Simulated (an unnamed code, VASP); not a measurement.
## Cross-check of TiS between VASP and the unnamed code

One calculation is typed for both programs; each brings its own data sets and cutoff. How far apart do they land?

Main program and level: unnamed code; plane waves, with VASP 6.6.1 beside it; relaxation of cell and atoms at PBEsol.

## Step 1: Starting point

It takes space group P6_3/mmc (No. 194, hexagonal). Conventional cell: a = 3.207 Å, b = 3.207 Å, c = 6.417 Å, α = 90.00°, β = 90.00°, γ = 120.00°. Ti has 6 S at 2.45 Å nearest. Nearest to S lie 6 Ti at 2.45 Å. Farther neighbours and most contacts between anions are not listed.

Structure file:

```cif
data_structure
_symmetry_space_group_name_H-M 'P6_3/mmc'
_symmetry_Int_Tables_number 194
_cell_length_a 3.2066
_cell_length_b 3.2066
_cell_length_c 6.4166
_cell_angle_alpha 90.000
_cell_angle_beta 90.000
_cell_angle_gamma 120.000
_cell_volume 57.14
loop_
_atom_site_label
_atom_site_type_symbol
_atom_site_symmetry_multiplicity
_atom_site_Wyckoff_symbol
_atom_site_fract_x
_atom_site_fract_y
_atom_site_fract_z
_atom_site_occupancy
Ti1 Ti 2 a 0.00000 0.00000 0.50000 1
S1 S 2 c 0.66667 0.33333 0.75000 1
```

## Step 2: unnamed code: relaxation of cell and atoms, PBEsol

The unnamed code runs on its default PAW (the set named soft_2) files.

The relaxed volume is the usual yardstick between codes: its relative difference is about their pressure difference at one cell divided by the bulk modulus.

Input file input.yaml:

```yaml
crystal:
  lattice:
    - [3.2066255582, 0.0, 0.0]
    - [-1.6033127791, 2.7770191939, 0.0]
    - [0.0, 0.0, 6.416614679]
  atoms:
    - { symbol: Ti, position: [0.0, 0.0, 0.5] }
    - { symbol: Ti, position: [0.0, 0.0, 0.0] }
    - { symbol: S, position: [0.6666666667, 0.3333333333, 0.75] }
    - { symbol: S, position: [0.3333333333, 0.6666666667, 0.25] }
hamiltonian:
  xc: pbesol
  pseudopotentials: { kind: paw }
kpoints:
  mp_grid: { grid: [16, 16, 8] }
scf:
  occupations: { method: methfessel_paxton, width: 0.15 }
relax:
  f_tol: 0.01
  max_steps: 60
  cell: { stress_tol: 0.05 }
output:
  forces: true
  stress: true
```

Launch:

```
$ dft run input.yaml --threads 4 --pin off --max-ram 9216MiB --backend cpu --events-out ev --progress --plain --runs-dir out
```

Numbers of over 12 decimals in the logs are rounded to 6 here.

The log of the run:

```text
Engine: dft, aarch64-unknown-linux-gnu
Pseudopotentials: kind: paw
Pseudopotential: Ti, paw, valence charge 12, recommended cutoff 420 eV (normal), Ti.paw
Pseudopotential: S, paw, valence charge 6, recommended cutoff 420 eV (normal), S.paw
Functional definition: PBEsol
  exchange = pbesol_x
  correlation = pbesol_c
Crystal: 4 atoms, lattice volume = 57.139 Å³
Basis set: ecut = 420 eV, 1113 PW (Γ), exchange–correlation on 48×48×90 points (8 copies of the dense FFT grid, shifted against one another)
Bands: 22, of which v1, the nominal top of the filled ones, is band 18 counted from 1 (17 counted from 0)
Symmetry: 24 space group operations
Space group: P63/mmc (ITA 194), of the structure as read, at distance tolerance 3.9e-5 Å
k-points: 150 of 2048
Non-local potential: Ti, projectors of the file, l = 0: 3, l = 1: 2, l = 2: 3, l = 3: 1
Non-local potential: S, projectors of the file, l = 0: 2, l = 1: 2, l = 2: 2
PAW form: soft (Blöchl's): semilocal exchange-correlation on the pseudo side does not see the compensation charge
PAW frozen core: Ti, regenerated for the run's functional, and the local potential with it (the file was generated under x = pbe(κ = 0.804, μ = 0.219515), c = pbe(β = 0.066725))
PAW frozen core: S, regenerated for the run's functional, and the local potential with it (the file was generated under x = pbe(κ = 0.804, μ = 0.219515), c = pbe(β = 0.066725))
PAW one-centre angular grid: Ti, 590 points (default); XC on 64 Gauss nodes
PAW one-centre angular grid: S, 110 points (default); XC on 64 Gauss nodes
Initial density: superposition of atomic densities (neutral atoms: chi_scale 0, normalization atom), corrected by the library's trained network
Initial wavefunctions: pseudopotential atomic-orbital guess
Functional: x = pbesol(κ = 0.804, μ = 0.123457), c = pbesol(β = 0.046)
SCF iter   1: F=—  HF=-6723.974758 eV  |F-HF|=—  |Δ(HF+E_count)|=         —  Δρ=7.81e-3  dr2=3.03e-2  ethr=1.77e-3  ⟨swp⟩=5.0  Hψ=14711  notcnv=0
preconditioner: auto → Kerker (q_TF=auto, 2.526 Å⁻¹)  [metal: Δε(μ)=0.004 eV  Ē_g=7.482 eV  σ=0.150 eV  W_gap=0.02  n_scr=22 (ndim 8)  ℏωp=22.0 eV  f_vac=0.000  D(μ)=2.65/eV (n_scr^D=22)]
SCF iter   2: F=—  HF=-6723.966149 eV  |F-HF|=—  |Δ(HF+E_count)|=   8.61e-3  S|Δr|=    0.00e0  Δρ=3.36e-3  dr2=6.15e-3  ethr=8.43e-5  ⟨swp⟩=2.7  Hψ=6808  notcnv=0
SCF iter   3: F=—  HF=-6723.964647 eV  |F-HF|=—  |Δ(HF+E_count)|=   1.50e-3  S|Δr|=    0.00e0  Δρ=1.03e-3  dr2=6.41e-4  ethr=1.71e-5  ⟨swp⟩=2.1  Hψ=4541  notcnv=0
SCF iter   4: F=—  HF=-6723.964473 eV  |F-HF|=—  |Δ(HF+E_count)|=   1.74e-4  S|Δr|=    0.00e0  Δρ=1.89e-4  dr2=1.82e-5  ethr=1.78e-6  ⟨swp⟩=2.0  Hψ=4740  notcnv=0
SCF iter   5: F=—  HF=-6723.964465 eV  |F-HF|=—  |Δ(HF+E_count)|=   7.75e-6  S|Δr|=    0.00e0  Δρ=3.45e-5  dr2=6.84e-7  ethr=5.05e-8  ⟨swp⟩=2.5  Hψ=4655  notcnv=0
SCF iter   6: F=-6723.964465 eV  HF=-6723.964465 eV  |F-HF|=3.74e-8  |Δ(HF+E_count)|=   3.61e-8  S|Δr|=    0.00e0  Δρ=8.98e-6  dr2=6.09e-8  ethr=2.78e-10  ⟨swp⟩=4.0  Hψ=10877  notcnv=0
SCF 1 converged in 6 iterations: F = -6723.964465 eV  dr2 = 6.09e-8
  greatest PAW one-centre occupation: 0.999 electrons in one spin orbital (limit 2), on the Ti atom at site 1 (counted from 0), in its partial waves of l = 0
relax step   1: F+E_penalty+E_count = -6723.96446526 eV  Δ(F+E_penalty+E_count) = +0.000e0 eV  max|allowed force component| = 4.742e-17 eV/Å  Δτ_max = 0.0000 Å  P = -0.258 GPa  Ω = 57.139 Å³  (6 SCF iters, dr2 threshold 1.00e-7 eV, accepted)
[...]
relax step   2: F+E_penalty+E_count = -6723.96455487 eV  Δ(F+E_penalty+E_count) = -8.962e-5 eV  max|allowed force component| = 7.748e-17 eV/Å  Δτ_max = 0.0000 Å  P = -0.048 GPa  Ω = 57.070 Å³  energy of the carried Pulay correction = +7.691e-6 eV  (3 SCF iters, dr2 threshold 3.54e-7 eV, accepted)
[...]
relax step   3: F+E_penalty+E_count = -6723.96454629 eV  Δ(F+E_penalty+E_count) = +8.585e-6 eV  max|allowed force component| = 7.864e-17 eV/Å  Δτ_max = 0.0000 Å  P = -0.048 GPa  Ω = 57.070 Å³  stress off target by 5.10e-2 GPa  SCF on the basis re-selected at this cell (its energy is not comparable with the rows above)  (5 SCF iters)
[...]
relax step   4: F+E_penalty+E_count = -6723.96455122 eV  Δ(F+E_penalty+E_count) = -4.929e-6 eV  max|allowed force component| = 4.857e-17 eV/Å  Δτ_max = 0.0000 Å  P = +0.007 GPa  Ω = 57.047 Å³  energy of the carried Pulay correction = +2.340e-6 eV  (4 SCF iters, dr2 threshold 6.51e-9 eV, accepted)
[...]
relax step   5: F+E_penalty+E_count = -6723.96454662 eV  Δ(F+E_penalty+E_count) = +4.596e-6 eV  max|allowed force component| = 4.857e-17 eV/Å  Δτ_max = 0.0000 Å  P = +0.007 GPa  Ω = 57.047 Å³  stress off target by 1.32e-2 GPa  SCF on the basis re-selected at this cell (its energy is not comparable with the rows above)  (3 SCF iters)
basis re-selected at this cell: Δ(F+E_penalty+E_count) = +4.596e-6 eV, ΔP = +0.000 GPa vs the last step (what re-selecting the basis moved, of the pressure what is left beyond the Pulay correction that the steps carried, after the strain that the cell walked since its last selection, with what the two solves' SCF thresholds leave and, on support functions, any second-order correction that the steps lacked; it is no m [...]
SCF converged after 3 iterations
Stability not checked: this state was not tested for a lower state beside it, because cold or Methfessel-Paxton smearing, or corrected tetrahedra, fill the levels in a way that the test cannot read (fill_not_monotonic; see scf.lower_state_search)
Free energy (F): -6723.964547 eV
Harris-Foulkes:  -6723.964547 eV  (|F-HF|=1.55e-11)
Internal energy: -6723.961186 eV  (E = F + TS)
E sigma→0 (E₀):  -6723.963706 eV
Entropy (-TS):   -0.003361 eV (-0.840 meV/atom)
Fermi energy:    14.308189 eV
--- Per-component energies (eV) ---
  E_band       = -235.369251
  E_kinetic    = 771.054034
  E_local      = -1802.152796  (includes V_loc(G=0)·N_el)
  E_nonlocal   = 75.513327
  E_hartree    = 749.372687
  E_xc         = -391.863799
  E_vxc        = -426.175192  (∫ρ·V_xc dr)
  E_paw        = -3214.418941  (= ΣΔE_a)
  E_vpaw       = -352.354069  (= ΣTr[D̂ρ^β])
  E_aug_tail   = 0.000226  (compensation charges beyond the density's cutoff)
  E_ewald      = -2911.868592
  E_core_change = 0.402667  (= ΣΔE_core)
  E_smearing   = -0.003361  (= −TS)
  E_closure    = 0.000000  (closes the sum)
  Σ components = -6723.964547   (vs F -6723.964547, Δ=0.00e0)
--- Forces (eV/Å), atoms counted from 1 ---
  atom   1  Ti     0.00000000     0.00000000     0.00000000
  atom   2  Ti    -0.00000000    -0.00000000    -0.00000000
  atom   3  S     -0.00000000     0.00000000     0.00000000
  atom   4  S      0.00000000    -0.00000000    -0.00000000
  max |Σ_I F_I| component: 9.25e-18 eV/Å
--- Stress (GPa, compression-positive) ---
        0.013216       0.000000      -0.000000
       -0.000000       0.013216      -0.000000
       -0.000000      -0.000000      -0.004560
  P = ⅓ Tr σ = 0.0073 GPa (0.073 kbar)
--- Relaxed structure (3 steps of the walk, 3 accepted, 2 SCFs on fresh bases) ---
  F+E_penalty+E_count = -6723.96454662 eV   max|allowed force component| = 4.857e-17 eV/Å   (the final SCF, on the basis selected at the relaxed cell)
  cell:  # Å, volume = 57.0475 Å³
    - [3.205498, 0.0, 0.0]
    - [-1.602749, 2.776043, 0.0]
    - [0.0, 0.0, 6.410837]
  atoms:
    - { symbol: Ti, position: [0, 0, 0.5] }
    - { symbol: Ti, position: [0, 0, 0] }
    - { symbol: S, position: [0.666667, 0.333333, 0.75] }
    - { symbol: S, position: [0.333333, 0.666667, 0.25] }
```

It took 11 s on 4 threads of Arm Neoverse V1, shared host; peak memory 0.48 GiB.

## Step 3: VASP: relaxation of cell and atoms, PBEsol

The same cell, functional, mesh and smearing now go to VASP, with its own data sets and cutoff.

Lines of VASP's logs that name or quote its potential files are left out.

Input file INCAR:

```
SYSTEM = TiS
PREC = Accurate
ENCUT = 520
EDIFF = 1E-07
NELM = 100
ISMEAR = 1
SIGMA = 0.15
LREAL = .FALSE.
ALGO = Normal
GGA = PS
NBANDS = 24
LASPH = .TRUE.
LORBIT = 11
LWAVE = .FALSE.
LCHARG = .FALSE.
KPAR = 4
IBRION = 2
NSW = 50
ISIF = 3
EDIFFG = -0.005
```

Input file POSCAR:

```
TiS
1.0
    3.2066255582      0.0000000000      0.0000000000
   -1.6033127791      2.7770191939      0.0000000000
    0.0000000000      0.0000000000      6.4166146790
Ti S
2 2
Direct
    0.0000000000      0.0000000000      0.5000000000
    0.0000000000      0.0000000000      0.0000000000
    0.6666666667      0.3333333333      0.7500000000
    0.3333333333      0.6666666667      0.2500000000
```

Input file KPOINTS:

```
Automatic mesh
0
Gamma
16 16 8
0 0 0
```

PAW data sets: Ti_sv and S (PBE family, release 64).

Launch:

```
$ mpirun -np 4 vasp_std
```

The log of the run:

```text
[banner, memory and clock lines left out]
running    4 mpi-ranks, on    1 nodes
 distrk:  each k-point on    1 cores,    4 groups
 distr:  one band on    1 cores,    1 groups

 POSCAR found type information on POSCAR TiS
 POSCAR found :  2 types and       4 ions
|                                                                             |
|               ----> ADVICE to this user running VASP <----                  |
|                                                                             |
|     You enforced a specific xc type in the INCAR file but a different       |
|     [... a line on the potential file left out ...]
|     I HOPE YOU KNOW WHAT YOU ARE DOING!                                     |
|                                                                             |

 LDA part: xc-table for (Slater+PW92), standard interpolation
 POSCAR, INCAR and KPOINTS ok, starting setup
 FFT: planning ... GRIDC
 FFT: planning ... GRID_SOFT
 FFT: planning ... GRID
 WAVECAR not read
 entering main loop
       N       E                     dE             d eps       ncg     rms          rms(c)
DAV:   1     0.401028459918E+03    0.40103E+03   -0.17861E+04  7200   0.171E+03
DAV:   2     0.123025190731E+02   -0.38873E+03   -0.38047E+03  7320   0.487E+02
DAV:   3    -0.325491557099E+02   -0.44852E+02   -0.44235E+02 12192   0.146E+02
DAV:   4    -0.350909624916E+02   -0.25418E+01   -0.25306E+01 10248   0.303E+01
DAV:   5    -0.351934799483E+02   -0.10252E+00   -0.10247E+00 10552   0.540E+00    0.189E+01
DAV:   6    -0.318004445922E+02    0.33930E+01   -0.22021E+01  9368   0.412E+01    0.688E+00
DAV:   7    -0.317826293185E+02    0.17815E-01   -0.15028E+00 10200   0.103E+01    0.466E+00
DAV:   8    -0.317698906195E+02    0.12739E-01   -0.14457E-01  8872   0.269E+00    0.116E+00
DAV:   9    -0.317686260027E+02    0.12646E-02   -0.19336E-02  9984   0.104E+00    0.454E-01
DAV:  10    -0.317695809893E+02   -0.95499E-03   -0.25960E-03  8688   0.495E-01    0.163E-01
DAV:  11    -0.317694930716E+02    0.87918E-04   -0.69527E-04 11080   0.235E-01    0.492E-02
DAV:  12    -0.317694941063E+02   -0.10347E-05   -0.48827E-05  9264   0.564E-02    0.989E-03
DAV:  13    -0.317694933195E+02    0.78681E-06   -0.28338E-06 10088   0.170E-02    0.790E-03
DAV:  14    -0.317694941621E+02   -0.84257E-06   -0.10376E-06  8672   0.924E-03    0.873E-04
DAV:  15    -0.317694941582E+02    0.38644E-08   -0.43217E-08  5768   0.176E-03
   1 F= -.31769494E+02 E0= -.31768386E+02  d E =-.317695E+02
 curvature:   0.00 expect dE= 0.000E+00 dE for cont linesearch  0.000E+00
 trial: gam= 0.00000 g(F)=  0.487E-47 g(S)=  0.280E-05 ort = 0.000E+00 (trialstep = 0.100E+01)
 search vector abs. value=  0.280E-05
 reached required accuracy - stopping structural energy minimisation
```

From OUTCAR (step 3):

```text
ion  position               nearest neighbor table
   1  0.000  0.000  0.500-   3 2.45   4 2.45   3 2.45   4 2.45   3 2.45   4 2.45
   2  0.000  0.000  0.000-   3 2.45   4 2.45   3 2.45   4 2.45   3 2.45   4 2.45
   3  0.667  0.333  0.750-   1 2.45   2 2.45   1 2.45   2 2.45   1 2.45   2 2.45
   4  0.333  0.667  0.250-   1 2.45   2 2.45   1 2.45   2 2.45   1 2.45   2 2.45

  LATTYP: Found a hexagonal cell.
 ALAT       =     3.2066255582
 C/A-ratio  =     2.0010489415

 Subroutine GETGRP returns: Found 24 space group operations
 (whereof 12 operations were pure point group operations)

The static configuration has the point symmetry D_3d.
 The point group associated with its full space group is D_6h.

 Found    150 irreducible k-points:

   k-points           NKPTS =    150   k-points in BZ     NKDIM =    150   number of bands    NBANDS=     24

   dimension x,y,z NGX =    24 NGY =   24 NGZ =   48
   dimension x,y,z NGXF=    48 NGYF=   48 NGZF=   96

   ENCUT  =  520.0 eV  38.22 Ry    6.18 a.u.   5.96  5.96 11.93*2*pi/ulx,y,z

   NELECT =      36.0000    total number of electrons

 k-points in reciprocal lattice and weights: Automatic mesh
   0.00000000  0.00000000  0.00000000       0.000
   0.06250000  0.00000000  0.00000000       0.003
   0.12500000  0.00000000  0.00000000       0.003
   0.18750000  0.00000000  0.00000000       0.003
   0.25000000  0.00000000  0.00000000       0.003
   0.31250000  0.00000000  0.00000000       0.003
   0.37500000  0.00000000  0.00000000       0.003
   0.43750000  0.00000000  0.00000000       0.003
   0.50000000  0.00000000  0.00000000       0.001
[...]
0.37500000  0.25000000  0.50000000       0.003
   0.31250000  0.31250000  0.50000000       0.003

 average (electrostatic) potential at core
       1 -70.5014       2 -70.5014       3 -82.4299       4 -82.4299

 E-fermi :  10.4002

 k-point     1 :       0.0000    0.0000    0.0000
  band No.  band energies     occupation
    ...
     17       9.0561      2.00000
     18      10.1156      2.02195
     19      10.1156      2.02195
     20      10.4361      0.60784
     21      10.4361      0.60784
     22      11.8661     -0.00000
     23      11.8661     -0.00000
     24      12.1255     -0.00000

 k-point     2 :       0.0625    0.0000    0.0000
  band No.  band energies     occupation
    ...
     15       7.9879      2.00000
     16       8.7090      2.00000
     17       8.8294      2.00000
     18      10.1736      2.05435
     19      10.2156      2.07091
     20      10.5776     -0.07033
     21      10.6869     -0.02109
     22      11.8481     -0.00000
     23      11.8816     -0.00000
     24      12.1424     -0.00000

 k-point     3 :       0.1250    0.0000    0.0000
  band No.  band energies     occupation
    ...
     15       7.3781      2.00000
     16       8.4132      2.00000
     17       8.4671      2.00000
     18      10.3415      1.60953
     19      10.3885      1.13189
     20      10.7724     -0.00252
     21      11.1671     -0.00000
     22      11.8012     -0.00000
     23      11.9828     -0.00000
     24      12.2035     -0.00000

  Total       -0.0077889     -0.0077889     -0.0105168      0.0000000      0.0000000      0.0000000
  in kB       -0.2184008     -0.2184008     -0.2948902      0.0000000      0.0000000      0.0000000
  external PRESSURE =      -0.2438972 kB  Pullay stress =       0.0000000 kB

  energy-cutoff  :      520.00
  volume of cell :       57.14
      direct lattice vectors                 reciprocal lattice vectors
     3.206625558  0.000000000  0.000000000     0.311854310  0.180049170  0.000000000
    -1.603312779  2.777019194  0.000000000     0.000000000  0.360098339  0.000000000
     0.000000000  0.000000000  6.416614679     0.000000000  0.000000000  0.155845418

 POSITION                                       TOTAL-FORCE (eV/Angst)
 -----------------------------------------------------------------------------------
      0.00000      0.00000      3.20831         0.000000      0.000000     -0.000000
      0.00000      0.00000      0.00000         0.000000      0.000000     -0.000000
      1.60331      0.92567      4.81246        -0.000000      0.000000     -0.000000
     -0.00000      1.85135      1.60415         0.000000     -0.000000      0.000000
 -----------------------------------------------------------------------------------
    total drift:                               -0.000000      0.000000      0.000000

  FREE ENERGIE OF THE ION-ELECTRON SYSTEM (eV)
  ---------------------------------------------------
  free  energy   TOTEN  =       -31.7694941582 eV

  energy  without entropy=      -31.7661705004  energy(sigma->0) =      -31.76838627

 reached required accuracy - stopping structural energy minimisation

 total charge
# of ion       s       p       d       tot
------------------------------------------
    1        2.158   6.149   2.053  10.360
    2        2.158   6.149   2.053  10.360
    3        1.310   2.441   0.000   3.751
    4        1.310   2.441   0.000   3.751
--------------------------------------------------
tot          6.935  17.181   4.106  28.222

[... 3 further parts left out ...]
```

## Step 4: Side by side

Known differences besides the PAW data sets themselves: both relaxations stop at a tolerance, which leaves soft axes loose, and VASP keeps its plane-wave basis; the cutoff is 420 eV in the unnamed code and 520 eV in VASP; the unnamed code makes its cores anew for this functional, VASP keeps those of its PBE data sets; the unnamed code adds a Pulay correction to the stress that steers its cell, VASP none. Total energies have different zeros and are not compared.

Both answers:

| quantity | unnamed code | VASP | difference |
| --- | --- | --- | --- |
| volume (Å³) | 57.05 | 57.14 | -0.16 % |
| edge a after relaxation, in the typed setting (Å) | 3.205 | 3.207 | -0.03 % |
| edge c after relaxation, in the typed setting (Å) | 6.411 | 6.417 | -0.09 % |

The walks stopped with 0.01 GPa left in the unnamed code and -0.02 GPa in VASP; each walk ends within a tolerance, so the volume difference is uncertain by about these residues over the bulk modulus, most in soft cells.

## Step 5: Results

```
difference in volume (relaxation of cell and atoms, PBEsol) : -0.16 %
```

What this shows: The difference in volume is -0.16 % (relaxation of cell and atoms, PBEsol), within the 1.2 % picked in this series as the mark of a large difference, as far as the stopping tolerances let one tell. How closely two codes agree says nothing of how well the functional describes the real material.

[Lines on the potential files, build, host, timing and source positions are cut from VASP's logs without a mark.]

[Logs are printed without paths, hosts, clocks, repeated set-up lines and the standing remarks that a program may print on its own settings, such as how far it seeks lower states.]

[Hosts, paths, dates, database ids (printed as entryN), source tags and the programs' standing remarks are cut or masked in the printed files.]
